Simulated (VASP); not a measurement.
# TiPd (Pm-3m) in VASP: a series of runs, part 2 of 2

VASP 6.6.1. The steps go on from the part before.

## Step 5: Single point, PBEsol

This run uses another cell than the first one, of 15.33 Å³/atom.

File INCAR:

```
SYSTEM = TiPd
  PREC = Accurate
  ENCUT = 520
  EDIFF = 1E-6
  ISMEAR = -1
  SIGMA = 0.05
  LREAL = .False.
  LASPH = .True.
  NELM = 100
  ALGO = Normal
  ISIF = 2
  LWAVE = .False.
  LCHARG = .False.
  GGA = PS
  NBANDS = 18
```

File KPOINTS:

```
regular mesh
0
Gamma
  6 6 6
  0 0 0
```

File POSCAR:

```
TiPd
1.0
    3.1298095879      0.0000000000      0.0000000000
    0.0000000000      3.1298095879      0.0000000000
    0.0000000000      0.0000000000      3.1298095879
Ti Pd
1 1
Direct
    0.5000000000      0.5000000000      0.5000000000
    0.0000000000      0.0000000000      0.0000000000
```

Potentials or basis: VASP PAW PBE potentials, release 64 (Ti_sv, Pd).

On the command line:

```bash
cat potpaw_PBE.64/Ti_sv/POTCAR potpaw_PBE.64/Pd/POTCAR > POTCAR
mpirun -np 1 vasp_std > vasp.out
```

OUTCAR:

```text
SYSTEM = TiPd
   PREC = Accurate
   ENCUT = 520
   EDIFF = 1E-6
   ISMEAR = -1
   LREAL = .False.
   LASPH = .True.
   NELM = 100
   ISIF = 2
   GGA = PS

 ion  position               nearest neighbor table
   1  0.500  0.500  0.500-   2 2.71   2 2.71   2 2.71   2 2.71   2 2.71   2 2.71   2 2.71   2 2.71

   2  0.000  0.000  0.000-   1 2.71   1 2.71   1 2.71   1 2.71   1 2.71   1 2.71   1 2.71   1 2.71

  LATTYP: Found a simple cubic cell.
 ALAT       =     3.1298095879

  Lattice vectors:

 A1 = (   3.1298095879,   0.0000000000,   0.0000000000)
 A2 = (   0.0000000000,   3.1298095879,   0.0000000000)
 A3 = (   0.0000000000,   0.0000000000,   3.1298095879)

Analysis of symmetry for initial positions (statically):
=====================================================================
 Subroutine PRICEL returns:
 Original cell was already a primitive cell.

 Routine SETGRP: Setting up the symmetry group for a
 simple cubic supercell.

 Subroutine GETGRP returns: Found 48 space group operations
 (whereof 48 operations were pure point group operations)
 out of a pool of 48 trial point group operations.
[... 154 lines left out ...]
  free energy    TOTEN  =       -15.27165149 eV

  energy without entropy =      -15.23783186  energy(sigma->0) =      -15.25474167

 E-fermi :  10.2409     XC(G=0): -12.7098

 val. band max:       10.1932738512   @ k =   0.3333   0.3333   0.0000
 cond. band min:      10.2446292550   @ k =   0.3333   0.3333   0.1667
 fundamental gap:      0.0513554037
 Fermi energy:        10.2409470637

 k-point     1 :       0.0000    0.0000    0.0000
  band No.  band energies     occupation
      1     -47.0200      2.00000
      2     -23.2686      2.00000
      3     -23.2686      2.00000
      4     -23.2686      2.00000
      5       2.5856      2.00000
      6       4.7283      2.00000
[... 397 lines left out ...]
      5       5.5760      2.00000
      6       5.5760      2.00000
[... 10 lines left out ...]
     17      18.6970      0.00000
     18      18.6970      0.00000

------------------------ aborting loop because EDIFF is reached ----------------------------------------

  FORCE on cell =-STRESS in cart. coord.  units (eV):
  Direction    XX          YY          ZZ          XY          YZ          ZX
  --------------------------------------------------------------------------------------
  -------------------------------------------------------------------------------------
  Total       -0.0179679     -0.0179679     -0.0179679     -0.0000000     -0.0000000      0.0000000
  in kB       -0.9389757     -0.9389757     -0.9389757     -0.0000000     -0.0000000      0.0000000
  external PRESSURE =      -0.9389757 kB  Pullay stress =       0.0000000 kB

 VOLUME and BASIS-vectors are now :
 -----------------------------------------------------------------------------
  energy-cutoff  :      520.00
  volume of cell :       30.66
      direct lattice vectors                 reciprocal lattice vectors
     3.129809588  0.000000000  0.000000000     0.319508255  0.000000000  0.000000000
     0.000000000  3.129809588  0.000000000     0.000000000  0.319508255  0.000000000
     0.000000000  0.000000000  3.129809588     0.000000000  0.000000000  0.319508255

 POSITION                                       TOTAL-FORCE (eV/Angst)
 -----------------------------------------------------------------------------------
      1.56490      1.56490      1.56490         0.000000      0.000000      0.000000
      0.00000      0.00000      0.00000         0.000000      0.000000      0.000000
 -----------------------------------------------------------------------------------
    total drift:                                0.000000      0.000000     -0.000000

  FREE ENERGIE OF THE ION-ELECTRON SYSTEM (eV)
  ---------------------------------------------------
  free  energy   TOTEN  =       -15.2716514858 eV

  energy  without entropy=      -15.2378318633  energy(sigma->0) =      -15.25474167
```

OSZICAR:

```text
N       E                     dE             d eps       ncg     rms          rms(c)
DAV:   1     0.196133309091E+03    0.19613E+03   -0.11241E+04   720   0.140E+03
DAV:   2    -0.280111276136E+01   -0.19893E+03   -0.19334E+03   752   0.377E+02
DAV:   3    -0.167326838814E+02   -0.13932E+02   -0.13669E+02  1056   0.912E+01
DAV:   4    -0.174318137141E+02   -0.69913E+00   -0.69340E+00   884   0.155E+01
DAV:   5    -0.174513670983E+02   -0.19553E-01   -0.19551E-01   868   0.249E+00    0.118E+01
DAV:   6    -0.157438529786E+02    0.17075E+01   -0.10843E+01   770   0.308E+01    0.667E+00
DAV:   7    -0.154429725990E+02    0.30088E+00   -0.50274E+00   750   0.191E+01    0.324E+00
DAV:   8    -0.152714333382E+02    0.17154E+00   -0.61714E-01   812   0.741E+00    0.102E+00
DAV:   9    -0.152739099168E+02   -0.24766E-02   -0.46676E-02   790   0.202E+00    0.501E-01
DAV:  10    -0.152716185256E+02    0.22914E-02   -0.13339E-02   818   0.101E+00    0.105E-01
DAV:  11    -0.152717029119E+02   -0.84386E-04   -0.45231E-04   818   0.183E-01    0.378E-02
DAV:  12    -0.152716539261E+02    0.48986E-04   -0.12023E-04   786   0.101E-01    0.163E-02
DAV:  13    -0.152716520126E+02    0.19134E-05   -0.91110E-06   772   0.236E-02    0.281E-03
DAV:  14    -0.152716514858E+02    0.52684E-06   -0.45432E-07   412   0.857E-03
   1 F= -.15271651E+02 E0= -.15254742E+02  d E =-.338196E-01
```

Run time: 11 s. Hardware: 1 thread of Intel Xeon Platinum 8259CL at 2.50GHz (Skylake/Cascade Lake), shared host; peak memory 0.14 GiB.

Results:

```yaml
Free_energy: -15.2717 eV
Pressure: -0.1 GPa
Band_gap_on_the_k_mesh: zero (bands 11 and 12 overlap by 2.29 eV)
```

Levels at points of the mesh, in eV from the Fermi level:
```csv
k point,band 7,band 8,band 9,band 10,band 11,band 12,band 13,band 14,band 15,band 16
"(0.00, 0.00, 0.00)",-5.51,-3.25,-3.25,-3.25,0.42,0.42,2.23,2.23,2.23,8.11
"(0.50, 0.00, 0.00)",-3.70,-3.57,-3.57,-2.84,-1.00,-0.63,0.32,0.32,1.57,3.02
"(0.50, 0.50, 0.00)",-4.25,-4.25,-2.10,-0.82,0.40,0.40,0.88,2.27,2.27,2.37
"(0.50, 0.50, 0.50)",-4.66,-2.05,-2.05,-1.86,-1.86,-1.86,2.44,2.44,6.97,8.46
```

Caveat: the PAW data sets were made with another functional, which shifts forces and pressure a little.

## Step 6: Relaxation of cell and atoms, PBEsol

This run uses another cell than the first one, of 16.08 Å³/atom.

File INCAR:

```
  ALGO = Normal
  EDIFF = 1E-7
  EDIFFG = -0.01
  ENCUT = 600
  GGA = PS
  IBRION = 2
  ISIF = 3
  ISMEAR = -1
  LASPH = T
  LCHARG = F
  LREAL = F
  LWAVE = F
  NELM = 60
  NSW = 80
  PREC = Accurate
  SIGMA = 0.05
```

File KPOINTS:

```
k-points
0
Gamma
  6 6 6
```

File POSCAR:

```
TiPd
1.0
    3.1800000000      0.0000000000      0.0000000000
    0.0000000000      3.1800000000      0.0000000000
    0.0000000000      0.0000000000      3.1800000000
Ti Pd
1 1
Direct
    0.5000000000      0.5000000000      0.5000000000
    0.0000000000      0.0000000000      0.0000000000
```

Potentials or basis: VASP PAW PBE potentials, release 64 (Ti_sv, Pd).

On the command line:

```bash
cat potpaw_PBE.64/Ti_sv/POTCAR potpaw_PBE.64/Pd/POTCAR > POTCAR
mpirun -np 1 vasp_std > vasp.out
```

OUTCAR:

```text
EDIFF = 1E-7
   EDIFFG = -0.01
   ENCUT = 600
   GGA = PS
   IBRION = 2
   ISIF = 3
   ISMEAR = -1
   LASPH = T
   LREAL = F
   NELM = 60
   NSW = 80
   PREC = Accurate

 ion  position               nearest neighbor table
   1  0.500  0.500  0.500-   2 2.75   2 2.75   2 2.75   2 2.75   2 2.75   2 2.75   2 2.75   2 2.75

   2  0.000  0.000  0.000-   1 2.75   1 2.75   1 2.75   1 2.75   1 2.75   1 2.75   1 2.75   1 2.75

  LATTYP: Found a simple cubic cell.
 ALAT       =     3.1800000000

  Lattice vectors:

 A1 = (   3.1800000000,   0.0000000000,   0.0000000000)
 A2 = (   0.0000000000,   3.1800000000,   0.0000000000)
 A3 = (   0.0000000000,   0.0000000000,   3.1800000000)

Analysis of symmetry for initial positions (statically):
=====================================================================
 Subroutine PRICEL returns:
 Original cell was already a primitive cell.

 Routine SETGRP: Setting up the symmetry group for a
 simple cubic supercell.

 Subroutine GETGRP returns: Found 48 space group operations
 (whereof 48 operations were pure point group operations)
 out of a pool of 48 trial point group operations.

The static configuration has the point symmetry O_h .

Analysis of symmetry for dynamics (positions and initial velocities):
=====================================================================
 Subroutine PRICEL returns:
 Original cell was already a primitive cell.

 Routine SETGRP: Setting up the symmetry group for a
 simple cubic supercell.

 Subroutine GETGRP returns: Found 48 space group operations
 (whereof 48 operations were pure point group operations)
 out of a pool of 48 trial point group operations.

The dynamic configuration has the point symmetry O_h .

 Subroutine INISYM returns: Found 48 space group operations
 (whereof 48 operations are pure point group operations),
 and found     1 'primitive' translations

----------------------------------------------------------------------------------------

                                     Primitive cell

  volume of cell :      32.1574

  direct lattice vectors                    reciprocal lattice vectors
     3.180000000  0.000000000  0.000000000     0.314465409  0.000000000  0.000000000
     0.000000000  3.180000000  0.000000000     0.000000000  0.314465409  0.000000000
     0.000000000  0.000000000  3.180000000     0.000000000  0.000000000  0.314465409

  length of vectors
     3.180000000  3.180000000  3.180000000     0.314465409  0.314465409  0.314465409

  position of ions in fractional coordinates (direct lattice)
     0.500000000  0.500000000  0.500000000
     0.000000000  0.000000000  0.000000000

  ion indices of the primitive-cell ions
   primitive index   ion index
                 1           1
                 2           2

----------------------------------------------------------------------------------------

 KPOINTS: k-points

Automatic generation of k-mesh.
 Grid dimensions read from file:
 generate k-points for:    6    6    6

 Generating k-lattice:

  Cartesian coordinates                     Fractional coordinates (reciprocal lattice)
     0.052410901  0.000000000  0.000000000     0.166666667  0.000000000  0.000000000
     0.000000000  0.052410901  0.000000000     0.000000000  0.166666667  0.000000000
     0.000000000  0.000000000  0.052410901     0.000000000  0.000000000  0.166666667

  Length of vectors
     0.052410901  0.052410901  0.052410901

  Shift w.r.t. Gamma in fractional coordinates (k-lattice)
     0.000000000  0.000000000  0.000000000

 Subroutine IBZKPT returns following result:
 ===========================================

 Found     20 irreducible k-points:

 Following reciprocal coordinates:
            Coordinates               Weight
  0.000000  0.000000  0.000000      1.000000
  0.166667  0.000000  0.000000      6.000000
  0.333333  0.000000  0.000000      6.000000
  0.500000  0.000000  0.000000      3.000000
  0.166667  0.166667  0.000000     12.000000
  0.333333  0.166667  0.000000     24.000000
[... 12 lines left out ...]
  0.500000  0.500000  0.333333      6.000000
  0.500000  0.500000  0.500000      1.000000
   k-points           NKPTS =     20   k-points in BZ     NKDIM =     20   number of bands    NBANDS=     15
   number of dos      NEDOS =    301   number of ions     NIONS =      2
   total plane-waves  NPLWV =  21952
   dimension x,y,z NGX =    28 NGY =   28 NGZ =   28
   dimension x,y,z NGXF=    56 NGYF=   56 NGZF=   56
   ions per type =               1   1
   NGX,Y,Z   is equivalent  to a cutoff of  14.64, 14.64, 14.64 a.u.
   NGXF,Y,Z  is equivalent  to a cutoff of  29.28, 29.28, 29.28 a.u.
 SYSTEM =  unknown system
   PREC   = accura    normal or accurate (medium, high low for compatibility)
   ISTART =      0    job   : 0-new  1-cont  2-samecut
   ICHARG =      2    charge: 1-file 2-atom 10-const
   ISPIN  =      1    spin polarized calculation?
   LNONCOLLINEAR =      F non collinear calculations
   LSORBIT =      F    spin-orbit coupling
   LASPH  =      T    aspherical Exc in radial PAW
   ENCUT  =  600.0 eV  44.10 Ry    6.64 a.u.   6.35  6.35  6.35*2*pi/ulx,y,z
   NELM   =     60;   NELMIN=  2; NELMDL= -5     # of ELM steps
   EDIFF  = 0.1E-06   stopping-criterion for ELM
   LREAL  =      F    real-space projection
   EDIFFG = -.1E-01   stopping-criterion for IOM
   NSW    =     80    number of steps for IOM
   IBRION =      2    ionic relax: 0-MD 1-quasi-New 2-CG
   NFREE  =      1    steps in history (QN), initial steepest desc. (CG)
   ISIF   =      3    stress and relaxation
   ISYM   =      2    0-nonsym 1-usesym 2-fastsym
   POTIM  = 0.5000    time-step for ionic-motion
   TEBEG  =    0.0;   TEEND  =   0.0 temperature during run
   PSTRESS=    0.0 pullay stress
   NELECT =      22.0000    total number of electrons
   NUPDOWN=      -1.0000    fix difference up-down
   EMIN   =  10.00;   EMAX   =-10.00  energy-range for DOS
   EFERMI =   0.00;   METHOD = LEGACY
   ISMEAR =    -1;   SIGMA  =   0.05  broadening in eV -4-tet -1-fermi 0-gaus
   EFERMI_NEDOS =   21; number of points for ismear=-14 and -15
   IALGO  =     38    algorithm
   IMIX   =      4    mixing-type and parameters
     AMIX     =   0.40;   BMIX     =  1.00
     AMIX_MAG =   1.60;   BMIX_MAG =  1.00
  volume/ion in A,a.u.               =      16.08       108.50
  Fermi-wavevector in a.u.,A,eV,Ry     =   1.442520  2.725968 28.311885  2.080865
  Thomas-Fermi vector in A             =   2.561031
   LORBIT       =      0    0 simple, 1 ext, 2 COOP (PROOUT), +10 PAW based schemes
   GGA     = PS    functional components
   LHFCALC =     F    Hartree Fock is set to
   AEXX    =    0.0000 exact exchange contribution
   IVDW    =     0    specifies the selected vdW correction
   LEPSILON=     F    determine dielectric tensor
   LRPA    =     F    only Hartree local field effects (RPA)
 conjugate gradient relaxation of ions
 non-spin polarized calculation
  energy-cutoff  :      600.00
  volume of cell :       32.16
 maximum number of plane-waves:      1108
 NGX is ok and might be reduce to    28
   NGX = 13   NGY = 13   NGZ = 13

--------------------------------------- Ionic step        1  -------------------------------------------

 number of electron      21.9999999 magnetization

 Free energy of the ion-electron system (eV)
  ---------------------------------------------------
  ext. energy  EPLUGINS =         0.00000000
  ---------------------------------------------------
  free energy    TOTEN  =       -15.23620647 eV

  energy without entropy =      -15.20101596  energy(sigma->0) =      -15.21861121

 E-fermi :   9.5596     XC(G=0): -12.4445

 val. band max:        9.5566027067   @ k =   0.3333   0.1667   0.0000
 cond. band min:       9.5597689031   @ k =   0.3333   0.3333   0.1667
 fundamental gap:      0.0031661964
 Fermi energy:         9.5595603299

 k-point     1 :       0.0000    0.0000    0.0000
  band No.  band energies     occupation
      1     -47.7764      2.00000
      2     -24.0284      2.00000
      3     -24.0284      2.00000
      4     -24.0284      2.00000
      5       2.1673      2.00000
      6       4.3898      2.00000
      7       4.3898      2.00000
      8       6.4760      2.00000
      9       6.4760      2.00000
     10       6.4760      2.00000
     11       9.9585      0.00069
     12       9.9585      0.00069
     13      11.6406      0.00000
     14      11.6406      0.00000
     15      11.6406      0.00000
[... 445 lines left out ...]
  energy  without entropy=      -15.2389140307  energy(sigma->0) =      -15.25582622

--------------------------------------- Ionic step        4  -------------------------------------------

 number of electron      22.0000001 magnetization

 Free energy of the ion-electron system (eV)
  ---------------------------------------------------
  ext. energy  EPLUGINS =         0.00000000
  ---------------------------------------------------
  free energy    TOTEN  =       -15.27274414 eV

  energy without entropy =      -15.23894578  energy(sigma->0) =      -15.25584496

 E-fermi :  10.2547     XC(G=0): -12.7150

 val. band max:       10.2072430730   @ k =   0.3333   0.3333   0.0000
 cond. band min:      10.2580805195   @ k =   0.5000   0.1667   0.1667
 fundamental gap:      0.0508374465
 Fermi energy:        10.2547416696

 k-point     1 :       0.0000    0.0000    0.0000
  band No.  band energies     occupation
      1     -47.0044      2.00000
      2     -23.2536      2.00000
      3     -23.2536      2.00000
      4     -23.2536      2.00000
      5       2.5950      2.00000
      6       4.7350      2.00000
      7       4.7350      2.00000
      8       6.9981      2.00000
      9       6.9981      2.00000
     10       6.9981      2.00000
     11      10.6779      0.00042
     12      10.6779      0.00042
     13      12.4831      0.00000
     14      12.4831      0.00000
     15      12.4831      0.00000
[... 369 lines left out ...]
  FREE ENERGIE OF THE ION-ELECTRON SYSTEM (eV)
  ---------------------------------------------------
  free  energy   TOTEN  =       -15.2727441413 eV

  energy  without entropy=      -15.2389457781  energy(sigma->0) =      -15.25584496

 reached required accuracy - stopping structural energy minimisation
```

OSZICAR:

```text
N       E                     dE             d eps       ncg     rms          rms(c)
DAV:   1     0.208995978982E+03    0.20900E+03   -0.12713E+04   600   0.187E+03
DAV:   2    -0.272561579904E+01   -0.21172E+03   -0.20807E+03   670   0.457E+02
DAV:   3    -0.167527265305E+02   -0.14027E+02   -0.13842E+02  1015   0.106E+02
DAV:   4    -0.175600597249E+02   -0.80733E+00   -0.80493E+00   712   0.187E+01
[... 44 lines left out ...]
DAV:   4    -0.152727368535E+02    0.16234E-04   -0.88116E-05   757   0.894E-02    0.868E-03
DAV:   5    -0.152727404141E+02   -0.35606E-05   -0.50885E-06   762   0.159E-02    0.562E-03
DAV:   6    -0.152727437849E+02   -0.33708E-05   -0.68231E-06   940   0.979E-03    0.434E-03
DAV:   7    -0.152727440520E+02   -0.26706E-06   -0.25153E-07   536   0.516E-03    0.131E-03
DAV:   8    -0.152727441413E+02   -0.89336E-07   -0.46039E-08   307   0.237E-03
   4 F= -.15272744E+02 E0= -.15255845E+02  d E =-.365377E-01
```

CONTCAR:

```text
TiPd
   1.00000000000000
     3.1288137147680199   -0.0000000000000000   -0.0000000000000000
    -0.0000000000000000    3.1288137147680199    0.0000000000000000
     0.0000000000000000    0.0000000000000000    3.1288137147680199
  Ti              Pd
     1     1
Direct
     0.5000000000000000    0.5000000000000000    0.5000000000000000
     0.0000000000000000    0.0000000000000000    0.0000000000000000

  0.00000000E+00  0.00000000E+00  0.00000000E+00
  0.00000000E+00  0.00000000E+00  0.00000000E+00
```

Wall time 56 s (1 thread of Intel Xeon Platinum 8259CL at 2.50GHz (Skylake/Cascade Lake), shared host); peak memory 0.17 GiB.

Results:

| Quantity | Value |
| --- | --- |
| Free energy | -15.2727 eV |
| Relaxed volume | 15.31 Å³/atom |
| Relaxed cell | a = 3.129 Å, b = 3.129 Å, c = 3.129 Å, α = 90.00°, β = 90.00°, γ = 90.00° |
| Space group after relaxing (to 0.1 Å) | Pm-3m (No. 221) |
| Energy gained by relaxing | 18.3 meV/atom |
| Ionic steps | 4 |
| Pressure after relaxing | 0.0 GPa |
| Band gap on the k mesh | zero (bands 11 and 12 overlap by 2.29 eV) |

Step by step:
```
step  energy change (eV)  largest force (eV/Å)  pressure (GPa)  volume (Å³)
   1              0.0000                0.0000           -7.36        32.16
   2              0.0260                0.0000           11.78        28.84
   3             -0.0365                0.0000           -0.11        30.66
   4             -0.0365                0.0000            0.05        30.63
```

Final structure:
```
Ti Pd
1.0
     3.12881    0.00000    0.00000
     0.00000    3.12881    0.00000
     0.00000    0.00000    3.12881
Ti Pd
1 1
Cartesian
  1.5644 1.5644 1.5644
  0.0000 0.0000 0.0000
```

Caveat: the PAW data sets were made with another functional, which shifts forces and pressure a little.

## Step 7: The runs side by side

| task | cell | cutoff (eV) | gap on the mesh (eV) | pressure (GPa) |
| --- | --- | --- | --- | --- |
| single point | a = 2.949 Å, 2 atoms | 520 | none | 44.8 |
| single point | a = 2.996 Å, 2 atoms | 520 | none | 29.8 |
| single point | a = 3.053 Å, 2 atoms | 520 | none | 14.9 |
| single point | a = 3.130 Å, 2 atoms | 520 | none | -0.1 |
| relaxation of cell and atoms | relaxed from a = 3.180 Å, 2 atoms | 600 | none | 0.0 |

Alike in all rows: level PBEsol; potentials or basis VASP PAW PBE potentials, release 64 (Ti_sv, Pd); no spin polarisation; k mesh 6 × 6 × 6; smearing fermi-dirac 0.05 eV.

Caveats: the pressure is far from zero, so the cell isn’t at rest at this level (at least some runs); the potentials were made for another functional, which shifts forces and pressure (at least some runs); the PAW data sets were made with another functional, which shifts forces and pressure a little (at least some runs).

Total energies depend on the potentials used, so only differences within one code and one set of settings carry meaning.
